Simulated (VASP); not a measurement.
# TeAs (Fm-3m) in VASP: notebook

Aim: see how the results for TeAs move with the level of theory and the settings. Levels: r2SCAN+D3(BJ), r2SCAN. Tasks: single point.

Everything below comes from runs of VASP 6.6.1. Logs are shortened: lines on timing, memory, paths and dates and some standing lists are left out, and cuts for length are marked.

**1. The cell of the first run**

It takes space group Fm-3m (No. 225, cubic). Conventional cell: a = 5.904 Å, b = 5.904 Å, c = 5.904 Å, α = 90.00°, β = 90.00°, γ = 90.00°. Within 3.9 Å of Te (site symmetry m-3m) lie 6 As at 2.95 Å. Within 3.9 Å of As (site symmetry m-3m) lie 6 Te at 2.95 Å.

**2. Single point, r2SCAN+D3(BJ)**

File POSCAR:

```
TeAs
1.0
    0.0000000000      2.9521827030      2.9521827030
    2.9521827030      0.0000000000      2.9521827030
    2.9521827030      2.9521827030      0.0000000000
Te As
1 1
Direct
    0.5000000000      0.5000000000      0.5000000000
    0.0000000000      0.0000000000      0.0000000000
```

File INCAR.step1:

```
PREC = Accurate ; ENCUT = 550
ISMEAR = 0 ; SIGMA = 0.1
LREAL = False ; LASPH = True
NELM = 120 ; NBANDS = 12
GGA = PE ; ALGO = Normal
EDIFF = 1E-5 ; LWAVE = True
LCHARG = False ; GGA_COMPAT = False
```

File INCAR.step2:

```
PREC = Accurate ; ENCUT = 550
EDIFF = 1E-6 ; ISMEAR = 0
SIGMA = 0.1 ; LREAL = False
LASPH = True ; NELM = 120
ALGO = Normal ; ISIF = 2
LWAVE = False ; LCHARG = True
METAGGA = R2SCAN ; LMIXTAU = True
IVDW = 12 ; VDW_S6 = 1.0
VDW_S8 = 0.78981345 ; VDW_A1 = 0.49484001
VDW_A2 = 5.73083694 ; LELF = True
LVHAR = True ; NBANDS = 12
ISTART = 1 ; GGA_COMPAT = False
```

File KPOINTS:

```
regular mesh
0
Gamma
  12 12 12
```

Potentials or basis: VASP PAW PBE potentials, release 64 (Te, As).

Launch:

```console
cat potpaw_PBE.64/Te/POTCAR potpaw_PBE.64/As/POTCAR > POTCAR
cp INCAR.step1 INCAR
mpirun -np 1 vasp_std > vasp.out
cp INCAR.step2 INCAR
mpirun -np 1 vasp_std > vasp.out
```

OUTCAR:

```text
PREC = Accurate
   ENCUT = 550
   EDIFF = 1E-6
   ISMEAR = 0
   LREAL = False
   LASPH = True
   NELM = 120
   ISIF = 2
   METAGGA = R2SCAN
   IVDW = 12
   ISTART = 1
 IVDW          = 12

 ion  position               nearest neighbor table
   1  0.500  0.500  0.500-   2 2.95   2 2.95   2 2.95   2 2.95   2 2.95   2 2.95
   2  0.000  0.000  0.000-   1 2.95   1 2.95   1 2.95   1 2.95   1 2.95   1 2.95

  LATTYP: Found a face centered cubic cell.
 ALAT       =     5.9043654060

  Lattice vectors:

 A1 = (   0.0000000000,   2.9521827030,   2.9521827030)
 A2 = (   2.9521827030,   0.0000000000,   2.9521827030)
 A3 = (   2.9521827030,   2.9521827030,   0.0000000000)

Analysis of symmetry for initial positions (statically):
=====================================================================
 Subroutine PRICEL returns:
 Original cell was already a primitive cell.

 Routine SETGRP: Setting up the symmetry group for a
 face centered cubic supercell.

 Subroutine GETGRP returns: Found 48 space group operations
 (whereof 48 operations were pure point group operations)
 out of a pool of 48 trial point group operations.

The static configuration has the point symmetry O_h .

Analysis of symmetry for dynamics (positions and initial velocities):
=====================================================================
 Subroutine PRICEL returns:
 Original cell was already a primitive cell.

 Routine SETGRP: Setting up the symmetry group for a
 face centered cubic supercell.

 Subroutine GETGRP returns: Found 48 space group operations
 (whereof 48 operations were pure point group operations)
 out of a pool of 48 trial point group operations.

The dynamic configuration has the point symmetry O_h .

 Subroutine INISYM returns: Found 48 space group operations
 (whereof 48 operations are pure point group operations),
 and found     1 'primitive' translations

----------------------------------------------------------------------------------------

                                     Primitive cell

  volume of cell :      51.4588

  direct lattice vectors                    reciprocal lattice vectors
     0.000000000  2.952182703  2.952182703    -0.169366211  0.169366211  0.169366211
     2.952182703  0.000000000  2.952182703     0.169366211 -0.169366211  0.169366211
     2.952182703  2.952182703  0.000000000     0.169366211  0.169366211 -0.169366211

  length of vectors
     4.175016817  4.175016817  4.175016817     0.293350883  0.293350883  0.293350883

  position of ions in fractional coordinates (direct lattice)
     0.500000000  0.500000000  0.500000000
     0.000000000  0.000000000  0.000000000

  ion indices of the primitive-cell ions
   primitive index   ion index
                 1           1
                 2           2

----------------------------------------------------------------------------------------

 KPOINTS: regular mesh

Automatic generation of k-mesh.
 Grid dimensions read from file:
 generate k-points for:   12   12   12

 Generating k-lattice:

  Cartesian coordinates                     Fractional coordinates (reciprocal lattice)
    -0.014113851  0.014113851  0.014113851     0.083333333  0.000000000  0.000000000
     0.014113851 -0.014113851  0.014113851     0.000000000  0.083333333  0.000000000
     0.014113851  0.014113851 -0.014113851     0.000000000  0.000000000  0.083333333

  Length of vectors
     0.024445907  0.024445907  0.024445907

  Shift w.r.t. Gamma in fractional coordinates (k-lattice)
     0.000000000  0.000000000  0.000000000

 Subroutine IBZKPT returns following result:
 ===========================================

 Found     72 irreducible k-points:

 Following reciprocal coordinates:
            Coordinates               Weight
  0.000000  0.000000  0.000000      1.000000
  0.083333  0.000000  0.000000      8.000000
  0.166667  0.000000  0.000000      8.000000
  0.250000  0.000000  0.000000      8.000000
  0.333333  0.000000  0.000000      8.000000
  0.416667  0.000000  0.000000      8.000000
[... 16 lines left out ...]
  0.500000  0.166667  0.000000     24.000000
 -0.416667  0.166667  0.000000     24.000000
 [... further k-points ...]
   k-points           NKPTS =     72   k-points in BZ     NKDIM =     72   number of bands    NBANDS=     12
   number of dos      NEDOS =    301   number of ions     NIONS =      2
   total plane-waves  NPLWV =  32768
   dimension x,y,z NGX =    32 NGY =   32 NGZ =   32
   dimension x,y,z NGXF=    64 NGYF=   64 NGZF=   64
   ions per type =               1   1
   NGX,Y,Z   is equivalent  to a cutoff of  12.74, 12.74, 12.74 a.u.
   NGXF,Y,Z  is equivalent  to a cutoff of  25.48, 25.48, 25.48 a.u.
 SYSTEM =  unknown system
   PREC   = accura    normal or accurate (medium, high low for compatibility)
   ISTART =      1    job   : 0-new  1-cont  2-samecut
   ICHARG =      0    charge: 1-file 2-atom 10-const
   ISPIN  =      1    spin polarized calculation?
[... 70 lines left out ...]
      9      11.8112      0.00000
     10      11.8112      0.00000
     11      11.8112      0.00000
     12      13.8257      0.00000

 k-point     2 :       0.0833    0.0000    0.0000
  band No.  band energies     occupation
      1      -8.4212      2.00000
      2      -0.8803      2.00000
      3       3.6576      2.00000
      4       3.6576      2.00000
      5       3.8105      2.00000
      6       8.6123      0.00000
      7       8.6123      0.00000
      8       8.7189      0.00000
      9      11.7655      0.00000
     10      11.9722      0.00000
     11      11.9722      0.00000
     12      14.3189      0.00000

 k-point     3 :       0.1667    0.0000    0.0000
  band No.  band energies     occupation
      1      -8.1781      2.00000
      2      -1.6534      2.00000
      3       3.7238      2.00000
      4       3.7238      2.00000
      5       4.1808      2.00000
      6       7.8445      0.00000
      7       7.8445      0.00000
      8       8.1472      0.00000
      9      11.8460      0.00000
     10      12.4466      0.00000
     11      12.4466      0.00000
     12      15.5256      0.00000

 k-point     4 :       0.2500    0.0000    0.0000
  band No.  band energies     occupation
      1      -7.7768      2.00000
      2      -2.6402      2.00000
      3       3.8538      2.00000
      4       3.8538      2.00000
      5       4.5536      2.00000
      6       6.9871      0.00000
      7       6.9871      0.00000
      8       7.4748      0.00000
      9      12.2879      0.00000
     10      13.2133      0.00000
     11      13.2133      0.00000
     12      17.1045      0.00000

 k-point     5 :       0.3333    0.0000    0.0000
  band No.  band energies     occupation
      1      -7.2244      2.00000
      2      -3.6839      2.00000
      3       4.0670      2.00000
      4       4.0670      2.00000
      5       4.8713      2.00000
      6       6.1866      1.99994
      7       6.1867      1.99994
      8       6.8428      0.00000
      9      13.1267      0.00000
     10      14.2454      0.00000
     11      14.2454      0.00000
     12      18.1933      0.00000
[... 228 lines left out ...]
      1      -7.3542      2.00000
      2      -3.0416      2.00000
      3       2.7844      2.00000
      4       2.9775      2.00000
      5       3.5873      2.00000
      6       7.2932      0.00000
      7       8.5554      0.00000
      8       8.8184      0.00000
      9      10.7661      0.00000
     10      14.9555      0.00000
     11      15.2042      0.00000
     12      16.2319      0.00000

 k-point    22 :       0.4167    0.1667    0.0000
  band No.  band energies     occupation
      1      -6.7821      2.00000
      2      -3.9446      2.00000
      3       2.8617      2.00000
      4       2.8837      2.00000
      5       3.1980      2.00000
      6       7.8303      0.00000
      7       7.8309      0.00000
      8       8.3079      0.00000
      9      11.5077      0.00000
     10      16.0017      0.00000
     11      16.4461      0.00000
     12      17.1546      0.00000

 k-point    23 :       0.5000    0.1667    0.0000
  band No.  band energies     occupation
      1      -6.1077      2.00000
      2      -4.8319      2.00000
      3       2.3198      2.00000
      4       3.1402      2.00000
      5       3.5314      2.00000
      6       7.1202      0.00000
      7       7.6549      0.00000
      8       8.4581      0.00000
      9      12.6155      0.00000
     10      15.8017      0.00000
     11      16.9146      0.00000
     12      17.3085      0.00000

 k-point    24 :      -0.4167    0.1667    0.0000
  band No.  band energies     occupation
      1      -5.8548      2.00000
      2      -5.1399      2.00000
      3       1.9779      2.00000
      4       3.5563      2.00000
      5       3.9784      2.00000
      6       6.4620      1.08056
      7       7.1561      0.00000
      8       8.9501      0.00000
      9      13.9866      0.00000
     10      14.4087      0.00000
     11      15.4611      0.00000
     12      18.3327      0.00000

 [... further k-points ...]

------------------------ aborting loop because EDIFF is reached ----------------------------------------

 Edisp (eV)   -0.42446

 E8    (eV) :    -0.1462

  FORCE on cell =-STRESS in cart. coord.  units (eV):
  Direction    XX          YY          ZZ          XY          YZ          ZX
  --------------------------------------------------------------------------------------
  -------------------------------------------------------------------------------------
  Total      -0.45806    -0.45806    -0.45806     0.00000     0.00000    -0.00000
  in kB     -14.26190   -14.26190   -14.26190     0.00000     0.00000    -0.00000
  external pressure =      -14.26 kB  Pullay stress =        0.00 kB

 VOLUME and BASIS-vectors are now :
 -----------------------------------------------------------------------------
  energy-cutoff  :      550.00
  volume of cell :       51.46
      direct lattice vectors                 reciprocal lattice vectors
     0.000000000  2.952182703  2.952182703    -0.169366211  0.169366211  0.169366211
     2.952182703  0.000000000  2.952182703     0.169366211 -0.169366211  0.169366211
     2.952182703  2.952182703  0.000000000     0.169366211  0.169366211 -0.169366211

 POSITION                                       TOTAL-FORCE (eV/Angst)
 -----------------------------------------------------------------------------------
      2.95218      2.95218      2.95218         0.000000      0.000000      0.000000
      0.00000      0.00000      0.00000        -0.000000     -0.000000     -0.000000
 -----------------------------------------------------------------------------------
    total drift:                                0.000000     -0.000000     -0.000000

  FREE ENERGIE OF THE ION-ELECTRON SYSTEM (eV)
  ---------------------------------------------------
  free  energy   TOTEN  =       -40.2546945801 eV

  energy  without entropy=      -40.2493899770  energy(sigma->0) =      -40.25204228
```

Wall time 2.2 min (1 thread of Intel Xeon (Emerald Rapids), shared host); peak memory 0.22 GiB.

What came out:

| Property | Result |
| --- | --- |
| Free energy | -40.2547 eV |
| Pressure | -1.4 GPa |
| Band gap on the k mesh | zero (an odd number of electrons rules out a gap without spin polarisation) |
| Dispersion energy per atom | -0.212 eV |

Caveat: the PAW data sets were made with another functional, which shifts forces and pressure a little; spin-orbit coupling is left out, which moves the levels of the heavy elements; an odd number of electrons without spin polarisation forces a metal; a magnetic or distorted state may lie lower.

**3. Single point, r2SCAN (24.96 Å³/atom)**

This run uses another cell than the first one, of 24.96 Å³/atom.

File POSCAR:

```
TeAs
1.0
    0.0000000000      2.9223606368      2.9223606368
    2.9223606368      0.0000000000      2.9223606368
    2.9223606368      2.9223606368      0.0000000000
Te As
1 1
Direct
    0.5000000000      0.5000000000      0.5000000000
    0.0000000000      0.0000000000      0.0000000000
```

File INCAR.step1:

```
SYSTEM = TeAs
ALGO = Normal
EDIFF = 1E-5
ENCUT = 550
GGA = PE
GGA_COMPAT = .False.
ISMEAR = 0
LASPH = .True.
LCHARG = .False.
LREAL = .False.
LWAVE = .True.
NBANDS = 12
NELM = 120
PREC = Accurate
SIGMA = 0.1
```

File INCAR.step2:

```
SYSTEM = TeAs
ALGO = Normal
EDIFF = 1E-6
ENCUT = 550
GGA_COMPAT = .False.
ISIF = 2
ISMEAR = 0
ISTART = 1
LASPH = .True.
LCHARG = .True.
LELF = .True.
LMIXTAU = .True.
LREAL = .False.
LVHAR = .True.
LWAVE = .False.
METAGGA = R2SCAN
NBANDS = 12
NELM = 120
PREC = Accurate
SIGMA = 0.1
```

File KPOINTS:

```
k-points
0
Gamma
  12 12 12
  0 0 0
```

Potentials or basis: VASP PAW PBE potentials, release 64 (Te, As).

Launch:

```console
cat potpaw_PBE.64/Te/POTCAR potpaw_PBE.64/As/POTCAR > POTCAR
cp INCAR.step1 INCAR
mpirun -np 1 vasp_std > vasp.out
cp INCAR.step2 INCAR
mpirun -np 1 vasp_std > vasp.out
```

It took 2.2 min on 1 thread of Intel Xeon (Emerald Rapids), shared host; peak memory 0.22 GiB.

Results (log left out):

```yaml
Free_energy: -39.8204 eV
Pressure: 2.2 GPa
Band_gap_on_the_k_mesh: zero (an odd number of electrons rules out a gap without spin polarisation)
```

Levels at points of the mesh, in eV from the Fermi level:
```csv
k point,band 2,band 3,band 4,band 5,band 6,band 7,band 8,band 9
"(0.00, 0.00, 0.00)",-6.87,-2.92,-2.92,-2.92,2.56,2.56,2.56,5.26
"(0.50, 0.00, 0.00)",-12.05,-1.90,-1.90,-1.43,-1.43,-1.15,-0.34,9.10
"(0.50, 0.50, 0.00)",-9.86,-7.09,-4.93,-4.93,2.32,4.54,4.54,6.44
```

Caveat: the PAW data sets were made with another functional, which shifts forces and pressure a little; spin-orbit coupling is left out, which moves the levels of the heavy elements; an odd number of electrons without spin polarisation forces a metal; a magnetic or distorted state may lie lower.

**4. Single point, r2SCAN (27.27 Å³/atom)**

This run uses another cell than the first one, of 27.27 Å³/atom.

File POSCAR:

```
TeAs
1.0
    0.0000000000      3.0100833382      3.0100833382
    3.0100833382      0.0000000000      3.0100833382
    3.0100833382      3.0100833382      0.0000000000
Te As
1 1
Direct
    0.5000000000      0.5000000000      0.5000000000
    0.0000000000      0.0000000000      0.0000000000
```

File INCAR.step1:

```
PREC     = Accurate       # precision mode
ENCUT    = 550            # plane-wave cutoff, eV
ISMEAR   = 0              # smearing method
SIGMA    = 0.1            # smearing width, eV
LREAL    = F              # projectors in reciprocal space
LASPH    = T              # aspherical terms in the spheres
NELM     = 120            # most SCF steps
NBANDS   = 12             # bands
GGA      = PE             # functional
ALGO     = Normal         # electronic algorithm
EDIFF    = 1E-5           # SCF threshold, eV
LWAVE    = T              # write WAVECAR
LCHARG   = F              # write CHGCAR
GGA_COMPAT= F
```

File INCAR.step2:

```
PREC     = Accurate       # precision mode
ENCUT    = 550            # plane-wave cutoff, eV
EDIFF    = 1E-6           # SCF threshold, eV
ISMEAR   = 0              # smearing method
SIGMA    = 0.1            # smearing width, eV
LREAL    = F              # projectors in reciprocal space
LASPH    = T              # aspherical terms in the spheres
NELM     = 120            # most SCF steps
ALGO     = Normal         # electronic algorithm
ISIF     = 2              # what is computed and relaxed
LWAVE    = F              # write WAVECAR
LCHARG   = F              # write CHGCAR
METAGGA  = R2SCAN         # meta-GGA
LMIXTAU  = T            
NBANDS   = 12             # bands
ISTART   = 1            
GGA_COMPAT= F
```

File KPOINTS:

```
regular mesh
0
Gamma
  12 12 12
```

Launch:

```console
cat potpaw_PBE.64/Te/POTCAR potpaw_PBE.64/As/POTCAR > POTCAR
cp INCAR.step1 INCAR
mpirun -np 1 vasp_std > vasp.out
cp INCAR.step2 INCAR
mpirun -np 1 vasp_std > vasp.out
```

Run time: 3 min. Hardware: 1 thread of Intel Xeon (Emerald Rapids), shared host; peak memory 0.25 GiB.

The run converged. Its results:

| Item | Value |
| --- | --- |
| Free energy | -39.7933 eV |
| Pressure | -3.6 GPa |
| Band gap on the k mesh | zero (an odd number of electrons rules out a gap without spin polarisation) |

Levels at points of the mesh, in eV from the Fermi level:
```csv
k point,band 2,band 3,band 4,band 5,band 6,band 7,band 8,band 9
"(0.00, 0.00, 0.00)",-7.33,-2.66,-2.66,-2.66,2.35,2.35,2.35,5.50
"(0.50, 0.00, 0.00)",-11.59,-1.71,-1.71,-1.21,-1.20,-1.20,-0.41,8.81
"(0.50, 0.50, 0.00)",-9.83,-6.38,-4.44,-4.44,2.76,4.05,4.05,5.66
```

Caveat: the cell stands under tension; the PAW data sets were made with another functional, which shifts forces and pressure a little; spin-orbit coupling is left out, which moves the levels of the heavy elements; an odd number of electrons without spin polarisation forces a metal; a magnetic or distorted state may lie lower.

**5. Overview**

```tsv
level	cell	gap on the mesh (eV)	pressure (GPa)
r2SCAN+D3(BJ)	a = 4.175 Å, angles 60.0°, 2 atoms	none	-1.4
r2SCAN	a = 4.133 Å, angles 60.0°, 2 atoms	none	2.2
r2SCAN	a = 4.257 Å, angles 60.0°, 2 atoms	none	-3.6
```

Alike in all rows: task single point; potentials or basis VASP PAW PBE potentials, release 64 (Te, As); no spin polarisation; k mesh 12 × 12 × 12; cutoff (eV) 550; smearing gaussian 0.1 eV.

Caveats: the PAW data sets were made with another functional, which shifts forces and pressure a little; spin-orbit coupling is left out, which moves the levels of the heavy elements; an odd number of electrons without spin polarisation forces a metal; a magnetic or distorted state may lie lower; the cell stands under tension (at least some runs).

Absolute energies hang on the potentials; compare differences alone.
